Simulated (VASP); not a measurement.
# GdCl3 (P6_3/m) in VASP: single point with PBE

Aim: the single point of GdCl3 with PBE.

Everything below comes from runs of VASP 6.6.1. Logs are shortened: lines on timing, memory, paths and dates and some standing lists are left out, and cuts for length are marked.

## 1. Starting point

The structure is hexagonal, space group P6_3/m (No. 176). Conventional cell: a = 7.458 Å, b = 7.458 Å, c = 4.075 Å, α = 90.00°, β = 90.00°, γ = 120.00°. Gd (site symmetry -6) has 9 Cl at 2.82 to 2.96 Å as nearest neighbours. Around Cl (site symmetry m) lie 3 Gd at 2.82 to 2.96 Å.

The cell is a database's computed one.

## 2. Single point, PBE, collinear spin, typed start

Contents of INCAR:

```
SYSTEM = GdCl3
ALGO = Normal ; EDIFF = 1E-6
ENCUT = 520 ; GGA = PE
ISIF = 2 ; ISMEAR = 0
ISPIN = 2 ; LASPH = .TRUE.
LCHARG = .FALSE. ; LMAXMIX = 6
LORBIT = 11 ; LREAL = .FALSE.
LWAVE = .FALSE. ; MAGMOM = 7 -7 0 0 0 0 0 0
NBANDS = 53 ; NELM = 150
PREC = Accurate ; SIGMA = 0.1
```

Contents of KPOINTS:

```
k-points
0
G
  3 3 4
  0 0 0
```

Contents of POSCAR:

```
GdCl3
1.0
    7.4583172800      0.0000000000      0.0000000000
   -3.7291586400      6.4590921400      0.0000000000
    0.0000000000      0.0000000000      4.0749049200
Gd Cl
2 6
Direct
    0.3333333400      0.6666666900      0.2500000000
    0.6666666900      0.3333333400      0.7500000000
    0.3917989400      0.3022327100      0.2500000000
    0.0895662100      0.3917989400      0.7500000000
    0.3022327100      0.9104337700      0.7500000000
    0.6977672600      0.0895662100      0.2500000000
    0.9104337700      0.6082010900      0.2500000000
    0.6082010900      0.6977672600      0.7500000000
```

Potentials or basis: VASP PAW PBE potentials, release 64 (Gd, Cl).

On the command line:

```bash
> cat potpaw_PBE.64/Gd/POTCAR potpaw_PBE.64/Cl/POTCAR > POTCAR
> mpirun -np 1 vasp_std > vasp.out
```

OUTCAR:

```text
SYSTEM = GdCl3
   EDIFF = 1E-6
   ENCUT = 520
   GGA = PE
   ISIF = 2
   ISMEAR = 0
   ISPIN = 2
   LASPH = .TRUE.
   LORBIT = 11
   LREAL = .FALSE.
   NELM = 150
   PREC = Accurate

 ion  position               nearest neighbor table
   1  0.333  0.667  0.250-   5 2.82   5 2.82   4 2.82   4 2.82   8 2.82   8 2.82   6 2.96   7 2.96
                             3 2.96
   2  0.667  0.333  0.750-   6 2.82   6 2.82   7 2.82   7 2.82   3 2.82   3 2.82   8 2.96   4 2.96
                             5 2.96
   3  0.392  0.302  0.250-   2 2.82   2 2.82   1 2.96
   4  0.090  0.392  0.750-   1 2.82   1 2.82   2 2.96
   5  0.302  0.910  0.750-   1 2.82   1 2.82   2 2.96
   6  0.698  0.090  0.250-   2 2.82   2 2.82   1 2.96
   7  0.910  0.608  0.250-   2 2.82   2 2.82   1 2.96
   8  0.608  0.698  0.750-   1 2.82   1 2.82   2 2.96

  LATTYP: Found a hexagonal cell.
 ALAT       =     7.4583172800
 C/A-ratio  =     0.5463571429

  Lattice vectors:

 A1 = (   7.4583172800,   0.0000000000,   0.0000000000)
 A2 = (  -3.7291586400,   6.4590921400,   0.0000000000)
 A3 = (   0.0000000000,   0.0000000000,   4.0749049200)

Analysis of symmetry for initial positions (statically):
=====================================================================
 Subroutine PRICEL returns:
 Original cell was already a primitive cell.

 Routine SETGRP: Setting up the symmetry group for a
 hexagonal supercell.

 Subroutine GETGRP returns: Found 12 space group operations
 (whereof  6 operations were pure point group operations)
 out of a pool of 24 trial point group operations.

The static configuration has the point symmetry S_6 .
 The point group associated with its full space group is C_6h.

Analysis of symmetry for dynamics (positions and initial velocities):
=====================================================================
 Subroutine PRICEL returns:
 Original cell was already a primitive cell.

 Routine SETGRP: Setting up the symmetry group for a
 hexagonal supercell.

 Subroutine GETGRP returns: Found 12 space group operations
 (whereof  6 operations were pure point group operations)
 out of a pool of 24 trial point group operations.

The dynamic configuration has the point symmetry S_6 .
 The point group associated with its full space group is C_6h.

Analysis of structural, dynamic, and magnetic symmetry:
=====================================================================
 Subroutine PRICEL returns:
 Original cell was already a primitive cell.

 Routine SETGRP: Setting up the symmetry group for a
 hexagonal supercell.

 Subroutine GETGRP returns: Found 12 space group operations
 (whereof  6 operations were pure point group operations)
 out of a pool of 24 trial point group operations.

The overall configuration has the point symmetry S_6 .
 The point group associated with its full space group is C_6h.

 Subroutine INISYM returns: Found 12 space group operations
 (whereof  6 operations are pure point group operations),
 and found     1 'primitive' translations

----------------------------------------------------------------------------------------

                                     Primitive cell

  volume of cell :     196.3043

  direct lattice vectors                    reciprocal lattice vectors
     7.458317280  0.000000000  0.000000000     0.134078501  0.077410260  0.000000000
    -3.729158640  6.459092140  0.000000000     0.000000000  0.154820519  0.000000000
     0.000000000  0.000000000  4.074904920     0.000000000  0.000000000  0.245404499

  length of vectors
     7.458317280  7.458317199  4.074904920     0.154820518  0.154820519  0.245404499

  position of ions in fractional coordinates (direct lattice)
     0.333333340  0.666666690  0.250000000
     0.666666690  0.333333340  0.750000000
     0.391798940  0.302232710  0.250000000
     0.089566210  0.391798940  0.750000000
     0.302232710  0.910433770  0.750000000
     0.697767260  0.089566210  0.250000000
     0.910433770  0.608201090  0.250000000
     0.608201090  0.697767260  0.750000000

  ion indices of the primitive-cell ions
   primitive index   ion index
                 1           1
                 2           2
                 3           3
                 4           4
                 5           5
                 6           6
                 7           7
                 8           8

----------------------------------------------------------------------------------------

 KPOINTS: k-points

Automatic generation of k-mesh.
 Grid dimensions read from file:
 generate k-points for:    3    3    4

 Generating k-lattice:

  Cartesian coordinates                     Fractional coordinates (reciprocal lattice)
     0.044692834  0.025803420  0.000000000     0.333333333  0.000000000  0.000000000
     0.000000000  0.051606840  0.000000000     0.000000000  0.333333333  0.000000000
     0.000000000  0.000000000  0.061351125     0.000000000  0.000000000  0.250000000

  Length of vectors
     0.051606839  0.051606840  0.061351125

  Shift w.r.t. Gamma in fractional coordinates (k-lattice)
     0.000000000  0.000000000  0.000000000

 Subroutine IBZKPT returns following result:
 ===========================================

 Found      9 irreducible k-points:

 Following reciprocal coordinates:
            Coordinates               Weight
  0.000000  0.000000  0.000000      1.000000
  0.333333 -0.000000  0.000000      6.000000
  0.333333  0.333333  0.000000      2.000000
  0.000000  0.000000  0.250000      2.000000
  0.333333 -0.000000  0.250000     12.000000
  0.333333  0.333333  0.250000      4.000000
  0.000000  0.000000  0.500000      1.000000
  0.333333 -0.000000  0.500000      6.000000
  0.333333  0.333333  0.500000      2.000000
   k-points           NKPTS =      9   k-points in BZ     NKDIM =      9   number of bands    NBANDS=     53
   number of dos      NEDOS =    301   number of ions     NIONS =      8
   total plane-waves  NPLWV =  94080
   dimension x,y,z NGX =    56 NGY =   56 NGZ =   30
   dimension x,y,z NGXF=   112 NGYF=  112 NGZF=   60
   ions per type =               2   6
   NGX,Y,Z   is equivalent  to a cutoff of  12.48, 12.48, 12.24 a.u.
   NGXF,Y,Z  is equivalent  to a cutoff of  24.96, 24.96, 24.48 a.u.
 SYSTEM =  GdCl3
   PREC   = accura    normal or accurate (medium, high low for compatibility)
   ISTART =      0    job   : 0-new  1-cont  2-samecut
   ICHARG =      2    charge: 1-file 2-atom 10-const
   ISPIN  =      2    spin polarized calculation?
   LNONCOLLINEAR =      F non collinear calculations
   LSORBIT =      F    spin-orbit coupling
   LASPH  =      T    aspherical Exc in radial PAW
   ENCUT  =  520.0 eV  38.22 Ry    6.18 a.u.  13.87 13.87  7.58*2*pi/ulx,y,z
   NELM   =    150;   NELMIN=  2; NELMDL= -5     # of ELM steps
   EDIFF  = 0.1E-05   stopping-criterion for ELM
   LREAL  =      F    real-space projection
   EDIFFG = 0.1E-04   stopping-criterion for IOM
   NSW    =      0    number of steps for IOM
   IBRION =     -1    ionic relax: 0-MD 1-quasi-New 2-CG
   NFREE  =      0    steps in history (QN), initial steepest desc. (CG)
   ISIF   =      2    stress and relaxation
   ISYM   =      2    0-nonsym 1-usesym 2-fastsym
   POTIM  = 0.5000    time-step for ionic-motion
   TEBEG  =    0.0;   TEEND  =   0.0 temperature during run
   PSTRESS=    0.0 pullay stress
   NELECT =      78.0000    total number of electrons
   NUPDOWN=      -1.0000    fix difference up-down
   EMIN   =  10.00;   EMAX   =-10.00  energy-range for DOS
   EFERMI =   0.00;   METHOD = LEGACY
   ISMEAR =     0;   SIGMA  =   0.10  broadening in eV -4-tet -1-fermi 0-gaus
   EFERMI_NEDOS =   21; number of points for ismear=-14 and -15
   IALGO  =     38    algorithm
   IMIX   =      4    mixing-type and parameters
     AMIX     =   0.40;   BMIX     =  1.00
     AMIX_MAG =   1.60;   BMIX_MAG =  1.00
  volume/ion in A,a.u.               =      24.54       165.59
  Fermi-wavevector in a.u.,A,eV,Ry     =   1.203547  2.274374 19.708388  1.448526
  Thomas-Fermi vector in A             =   2.339297
   LORBIT       =     11    0 simple, 1 ext, 2 COOP (PROOUT), +10 PAW based schemes
   GGA     = PE    functional components
   LHFCALC =     F    Hartree Fock is set to
   AEXX    =    0.0000 exact exchange contribution
   IVDW    =     0    specifies the selected vdW correction
   LEPSILON=     F    determine dielectric tensor
   LRPA    =     F    only Hartree local field effects (RPA)
 spin polarized calculation
 Gauss-broadening in eV      SIGMA  =   0.10
  energy-cutoff  :      520.00
  volume of cell :      196.30
 maximum number of plane-waves:      5343
 NGX is ok and might be reduce to    56
   NGX = 27   NGY = 27   NGZ = 15

 number of electron      77.9999987 magnetization      -0.0000000

 number of electron      77.9999987 magnetization       0.0000000

 Free energy of the ion-electron system (eV)
  ---------------------------------------------------
  ext. energy  EPLUGINS =         0.00000000
  ---------------------------------------------------
  free energy    TOTEN  =       -52.43541906 eV

  energy without entropy =      -52.43541906  energy(sigma->0) =      -52.43541906

 E-fermi :   1.4536     XC(G=0):  -9.1287

 val. band max:        0.9166719869   @ k =   0.0000   0.0000   0.0000
 cond. band min:       3.0578967412   @ k =   0.0000   0.0000   0.5000
 fundamental gap:      2.1412247542
 Fermi energy:         1.4535551942

 spin component 1

 k-point     1 :       0.0000    0.0000    0.0000
  band No.  band energies     occupation
      1     -42.7056      1.00000
      2     -39.5828      1.00000
      3     -20.0603      1.00000
      4     -20.0603      1.00000
      5     -19.9615      1.00000
      6     -17.9269      1.00000
[... 43 lines left out ...]
     50       6.7698      0.00000
     51       6.7699      0.00000
[... 430 lines left out ...]
     50       6.6818      0.00000
     51       6.9605      0.00000
 Fermi energy:         1.4535551942

 spin component 2

 k-point     1 :       0.0000    0.0000    0.0000
  band No.  band energies     occupation
      1     -42.7056      1.00000
      2     -39.5828      1.00000
      3     -20.0603      1.00000
      4     -20.0603      1.00000
      5     -19.9616      1.00000
      6     -17.9269      1.00000
[... 43 lines left out ...]
     50       6.7698      0.00000
     51       6.7699      0.00000
[... 430 lines left out ...]
     50       6.6818      0.00000
     51       6.9604      0.00000
 [bands above 51 left out]

------------------------ aborting loop because EDIFF is reached ----------------------------------------

  FORCE on cell =-STRESS in cart. coord.  units (eV):
  Direction    XX          YY          ZZ          XY          YZ          ZX
  --------------------------------------------------------------------------------------
  -------------------------------------------------------------------------------------
  Total        0.8383944      0.8383944      0.9073323      0.0000001      0.0000000     -0.0000000
  in kB        6.8427258      6.8427256      7.4053762      0.0000004      0.0000000     -0.0000000
  external PRESSURE =       7.0302759 kB  Pullay stress =       0.0000000 kB

 VOLUME and BASIS-vectors are now :
 -----------------------------------------------------------------------------
  energy-cutoff  :      520.00
  volume of cell :      196.30
      direct lattice vectors                 reciprocal lattice vectors
     7.458317280  0.000000000  0.000000000     0.134078501  0.077410260  0.000000000
    -3.729158640  6.459092140  0.000000000     0.000000000  0.154820519  0.000000000
     0.000000000  0.000000000  4.074904920     0.000000000  0.000000000  0.245404499

 POSITION                                       TOTAL-FORCE (eV/Angst)
 -----------------------------------------------------------------------------------
     -0.00000      4.30606      1.01873        -0.000000      0.000000      0.000000
      3.72916      2.15303      3.05618         0.000000      0.000000      0.000000
      1.79509      1.95215      1.01873        -0.009255     -0.014837      0.000000
     -0.79307      2.53067      3.05618         0.008222     -0.015433      0.000000
     -1.14100      5.88058      3.05618        -0.017476      0.000596      0.000000
      4.87016      0.57852      1.01873         0.017476     -0.000596     -0.000000
      4.52223      3.92843      1.01873        -0.008222      0.015433      0.000000
      1.93407      4.50694      3.05618         0.009255      0.014837      0.000000
 -----------------------------------------------------------------------------------
    total drift:                                0.000437     -0.000089      0.000173

  FREE ENERGIE OF THE ION-ELECTRON SYSTEM (eV)
  ---------------------------------------------------
  free  energy   TOTEN  =       -52.4354190592 eV

  energy  without entropy=      -52.4354190592  energy(sigma->0) =      -52.43541906

 total charge

# of ion       s       p       d       f       tot
--------------------------------------------------
    1        2.014   5.630   0.379   7.019  15.042
    2        2.014   5.630   0.379   7.019  15.042
    3        1.600   3.556   0.000   0.000   5.156
    4        1.600   3.556   0.000   0.000   5.156
    5        1.600   3.556   0.000   0.000   5.156
    6        1.600   3.556   0.000   0.000   5.156
    7        1.600   3.556   0.000   0.000   5.156
    8        1.600   3.556   0.000   0.000   5.156
--------------------------------------------------
tot         13.629  32.596   0.757  14.038  61.020

 magnetization (x)

# of ion       s       p       d       f       tot
--------------------------------------------------
    1       -0.009  -0.087   0.042   6.834   6.781
    2        0.009   0.087  -0.042  -6.834  -6.781
    3        0.000   0.000   0.000   0.000   0.001
    4       -0.000  -0.000   0.000   0.000  -0.001
    5       -0.000  -0.000   0.000   0.000  -0.001
    6        0.000   0.000   0.000   0.000   0.001
    7        0.000   0.000   0.000   0.000   0.001
    8       -0.000  -0.000   0.000   0.000  -0.001
--------------------------------------------------
tot          0.000   0.000   0.000  -0.000  -0.000
```

Wall time 21 min (1 thread of Intel Xeon Platinum 8488C (Sapphire Rapids), shared host); peak memory 0.47 GiB.

Results:

```yaml
Free_energy: -52.4354 eV
Pressure: 0.7 GPa
Largest_force: 0.017 eV/Å
Band_gap_on_the_k_mesh: 2.14 eV, indirect (least direct gap 2.18 eV)
Net_moment: 0.00 μB per cell
Site_moments: Gd +6.78, -6.78; Cl +0.00, -0.00 μB
Valence_electrons_inside_the_program's_atomic_spheres: Gd 15.04; Cl 5.16
```

Forces on the atoms (eV/Å):
```
Gd   0.000  0.000  0.000
Gd   0.000  0.000  0.000
Cl  -0.009 -0.015  0.000
Cl   0.008 -0.015  0.000
Cl  -0.017  0.001  0.000
Cl   0.017 -0.001  0.000
Cl  -0.008  0.015  0.000
Cl   0.009  0.015  0.000
```

Levels at points of the mesh, in eV from the valence-band top:
Spin up:
```tsv
k point	band 37	band 38	band 39	band 40	band 41	band 42
(0.00, 0.00, 0.00)	-0.22	0.00	0.00	2.18	2.20	2.23
(0.00, 0.00, 0.50)	-0.61	-0.60	-0.60	2.14	2.18	2.21
```
Spin down:
| k point | band 35 | band 36 | band 37 | band 38 | band 39 | band 40 | band 41 | band 42 | band 43 | band 44 |
| --- | --- | --- | --- | --- | --- | --- | --- | --- | --- | --- |
| (0.00, 0.00, 0.00) | -0.91 | -0.46 | -0.22 | 0.00 | 0.00 | 2.18 | 2.20 | 2.23 | 2.23 | 2.27 |
| (0.00, 0.00, 0.50) | -0.88 | -0.61 | -0.61 | -0.60 | -0.60 | 2.14 | 2.18 | 2.21 | 2.21 | 2.25 |

Caveat: spin-orbit coupling is left out, which moves the levels of the heavy elements; an odd mesh through Γ misses points on the zone boundary, where band edges often lie; without U or exact exchange the f levels are misplaced, which can shift volumes. The state reached can hang on the start; a lower one may exist.
